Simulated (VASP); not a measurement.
# Li3B (I4/mmm) in VASP: single point with PBE

Aim: the single point of Li3B with PBE.

All numbers are computed with VASP 6.6.1; they aren't measurements. Logs are shortened: lines on timing, memory, paths and dates and some standing lists are left out, and cuts for length are marked.

## (1) The cell of the first run

It takes space group I4/mmm (No. 139, tetragonal). Conventional cell: a = 3.868 Å, b = 3.868 Å, c = 7.386 Å, α = 90.00°, β = 90.00°, γ = 90.00°. Li (site symmetry -4m2) has 8 Li at 2.67 to 2.73 Å and 4 B at 2.67 Å as nearest neighbours. Li (site symmetry 4/mmm) has 8 Li at 2.67 Å and 4 B at 2.73 Å as nearest neighbours. Around B (site symmetry 4/mmm) lie 12 Li at 2.67 to 2.73 Å.

The cell comes from a database or a generator and needn't be the stable form of this composition.

## (2) Single point, PBE (In replaced by B, lengths x 0.934, strained and moved within the space group)

The input, INCAR:

```
PREC = Accurate
ENCUT = 520
EDIFF = 1E-6
ISMEAR = 0
SIGMA = 0.1
LREAL = False
LASPH = True
NELM = 100
ALGO = Normal
ISIF = 2
LWAVE = False
LCHARG = False
GGA = PE
NBANDS = 14
```

The input, KPOINTS:

```
regular mesh
0
Gamma
  6 6 6
```

The input, POSCAR:

```
Li3B
1.0
   -1.9338995770      1.9338995770      3.6928132339
    1.9338995770     -1.9338995770      3.6928132339
    1.9338995770      1.9338995770     -3.6928132339
Li B
3 1
Direct
    0.7500000000      0.2500000000      0.5000000000
    0.2500000000      0.7500000000      0.5000000000
    0.5000000000      0.5000000000      0.0000000000
    0.0000000000      0.0000000000      0.0000000000
```

Potentials or basis: VASP PAW PBE potentials, release 64 (Li_sv, B).

On the command line:

```console
cat potpaw_PBE.64/Li_sv/POTCAR potpaw_PBE.64/B/POTCAR > POTCAR
mpirun -np 1 vasp_std > vasp.out
```

OUTCAR:

```text
PREC = Accurate
   ENCUT = 520
   EDIFF = 1E-6
   ISMEAR = 0
   LREAL = False
   LASPH = True
   NELM = 100
   ISIF = 2
   GGA = PE

 ion  position               nearest neighbor table
   1  0.750  0.250  0.500-
   2  0.250  0.750  0.500-
   3  0.500  0.500  0.000-
   4  0.000  0.000  0.000-

  LATTYP: Found a body centered tetragonal cell.
 ALAT       =     3.8677991540
 C/A-ratio  =     1.9095165425

  Lattice vectors:

 A1 = (  -1.9338995770,   1.9338995770,   3.6928132339)
 A2 = (   1.9338995770,  -1.9338995770,   3.6928132339)
 A3 = (   1.9338995770,   1.9338995770,  -3.6928132339)

Analysis of symmetry for initial positions (statically):
=====================================================================
 Subroutine PRICEL returns:
 Original cell was already a primitive cell.

 Routine SETGRP: Setting up the symmetry group for a
 body centered tetragonal supercell.

 Subroutine GETGRP returns: Found 16 space group operations
 (whereof 16 operations were pure point group operations)
 out of a pool of 16 trial point group operations.

The static configuration has the point symmetry D_4h.

Analysis of symmetry for dynamics (positions and initial velocities):
=====================================================================
 Subroutine PRICEL returns:
 Original cell was already a primitive cell.

 Routine SETGRP: Setting up the symmetry group for a
 body centered tetragonal supercell.

 Subroutine GETGRP returns: Found 16 space group operations
 (whereof 16 operations were pure point group operations)
 out of a pool of 16 trial point group operations.

The dynamic configuration has the point symmetry D_4h.

 Subroutine INISYM returns: Found 16 space group operations
 (whereof 16 operations are pure point group operations),
 and found     1 'primitive' translations

----------------------------------------------------------------------------------------

                                     Primitive cell

  volume of cell :      55.2440

  direct lattice vectors                    reciprocal lattice vectors
    -1.933899577  1.933899577  3.692813234     0.000000000  0.258544966  0.135398128
     1.933899577 -1.933899577  3.692813234     0.258544966  0.000000000  0.135398128
[... 94 lines left out ...]
   NFREE  =      0    steps in history (QN), initial steepest desc. (CG)
   ISIF   =      2    stress and relaxation
   ISYM   =      2    0-nonsym 1-usesym 2-fastsym
   POTIM  = 0.5000    time-step for ionic-motion
   TEBEG  =    0.0;   TEEND  =   0.0 temperature during run
   PSTRESS=    0.0 pullay stress
   NELECT =      12.0000    total number of electrons
   NUPDOWN=      -1.0000    fix difference up-down
   EMIN   =  10.00;   EMAX   =-10.00  energy-range for DOS
   EFERMI =   0.00;   METHOD = LEGACY
   ISMEAR =     0;   SIGMA  =   0.10  broadening in eV -4-tet -1-fermi 0-gaus
   EFERMI_NEDOS =   21; number of points for ismear=-14 and -15
   IALGO  =     38    algorithm
   IMIX   =      4    mixing-type and parameters
     AMIX     =   0.40;   BMIX     =  1.00
     AMIX_MAG =   1.60;   BMIX_MAG =  1.00
  volume/ion in A,a.u.               =      13.81        93.20
  Fermi-wavevector in a.u.,A,eV,Ry     =   0.984102  1.859683 13.176659  0.968457
  Thomas-Fermi vector in A             =   2.115310
   LORBIT       =      0    0 simple, 1 ext, 2 COOP (PROOUT), +10 PAW based schemes
   GGA     = PE    functional components
   LHFCALC =     F    Hartree Fock is set to
   AEXX    =    0.0000 exact exchange contribution
   IVDW    =     0    specifies the selected vdW correction
   LEPSILON=     F    determine dielectric tensor
   LRPA    =     F    only Hartree local field effects (RPA)
 non-spin polarized calculation
 Gauss-broadening in eV      SIGMA  =   0.10
  energy-cutoff  :      520.00
  volume of cell :       55.24
 maximum number of plane-waves:      1517
 NGX is ok and might be reduce to    36
   NGX = 17   NGY = 17   NGZ = 17

 number of electron      11.9999987 magnetization

 Free energy of the ion-electron system (eV)
  ---------------------------------------------------
  ext. energy  EPLUGINS =         0.00000000
  ---------------------------------------------------
  free energy    TOTEN  =       -10.70962890 eV

  energy without entropy =      -10.69707369  energy(sigma->0) =      -10.70335129

 E-fermi :   1.4874     XC(G=0):  -8.3728

 val. band max:        1.4604803552   @ k =  -0.1667  -0.3333   0.1667
 cond. band min:       1.4986909150   @ k =  -0.3333   0.1667   0.0000
 fundamental gap:      0.0382105598
 Fermi energy:         1.4874095452

 k-point     1 :       0.0000    0.0000    0.0000
  band No.  band energies     occupation
      1     -44.5455      2.00000
      2     -44.1418      2.00000
      3     -44.1028      2.00000
      4      -5.0918      2.00000
      5       2.1081      0.00000
      6       2.9861      0.00000
      7       2.9861      0.00000
      8       4.9934      0.00000
      9       6.1763      0.00000
     10       6.3406      0.00000
     11       6.3406      0.00000
     12       7.2900      0.00000
     13       9.6702      0.00000
     14      10.7571      0.00000
[... 377 lines left out ...]
      1     -44.5435      2.00000
      2     -44.1404      2.00000
      3     -44.1056      2.00000
      4      -4.6381      2.00000
      5       0.3212      2.00000
      6       1.4605      1.29668
      7       2.4423      0.00000
      8       5.3277      0.00000
      9       6.4481      0.00000
     10       7.8732      0.00000
     11       8.4483      0.00000
     12       8.5349      0.00000
     13      10.5156      0.00000
     14      11.5305      0.00000

 [... further k-points ...]
[... 5 lines left out ...]
  --------------------------------------------------------------------------------------
  -------------------------------------------------------------------------------------
  Total       -1.8264894     -1.8264894     -2.0684507      0.0000000      0.0000000      0.0000000
  in kB      -52.9715353    -52.9715353    -59.9888557      0.0000000      0.0000000      0.0000000
  external PRESSURE =     -55.3106421 kB  Pullay stress =       0.0000000 kB

 VOLUME and BASIS-vectors are now :
 -----------------------------------------------------------------------------
  energy-cutoff  :      520.00
  volume of cell :       55.24
      direct lattice vectors                 reciprocal lattice vectors
    -1.933899577  1.933899577  3.692813234     0.000000000  0.258544966  0.135398128
     1.933899577 -1.933899577  3.692813234     0.258544966  0.000000000  0.135398128
     1.933899577  1.933899577 -3.692813234     0.258544966  0.258544966  0.000000000

 POSITION                                       TOTAL-FORCE (eV/Angst)
 -----------------------------------------------------------------------------------
      0.00000      1.93390      1.84641         0.000000     -0.000000      0.000000
      1.93390      0.00000      1.84641         0.000000     -0.000000      0.000000
      0.00000      0.00000      3.69281        -0.000000      0.000000     -0.000000
      0.00000      0.00000      0.00000        -0.000000      0.000000     -0.000000
 -----------------------------------------------------------------------------------
    total drift:                                0.000000      0.000000      0.000000

  FREE ENERGIE OF THE ION-ELECTRON SYSTEM (eV)
  ---------------------------------------------------
  free  energy   TOTEN  =       -10.7096289029 eV

  energy  without entropy=      -10.6970736866  energy(sigma->0) =      -10.70335129
```

stdout:

```text
POSCAR found type information on POSCAR LiB
 POSCAR found :  2 types and       4 ions
 scaLAPACK will be used
 LDA part: xc-table for (Slater+PW92), standard interpolation
 POSCAR, INCAR and KPOINTS ok, starting setup
 FFT: planning ... GRIDC
 FFT: planning ... GRID_SOFT
 FFT: planning ... GRID
 WAVECAR not read
 entering main loop
```

It took 26 s on 1 thread of AMD EPYC 7R43 (Zen 3), shared host; peak memory 0.16 GiB.

What came out:

| Quantity | Value |
| --- | --- |
| Free energy | -10.7096 eV |
| Band gap on the k mesh | none (metal or under the smearing width) |

Caveat: the k mesh is coarse (spacing up to 0.38 Å⁻¹), so the values aren't converged; the cutoff is under 1.25 times the usual one of these potentials, so pressure, stress and relaxed cells hold a basis-set (Pulay) error.
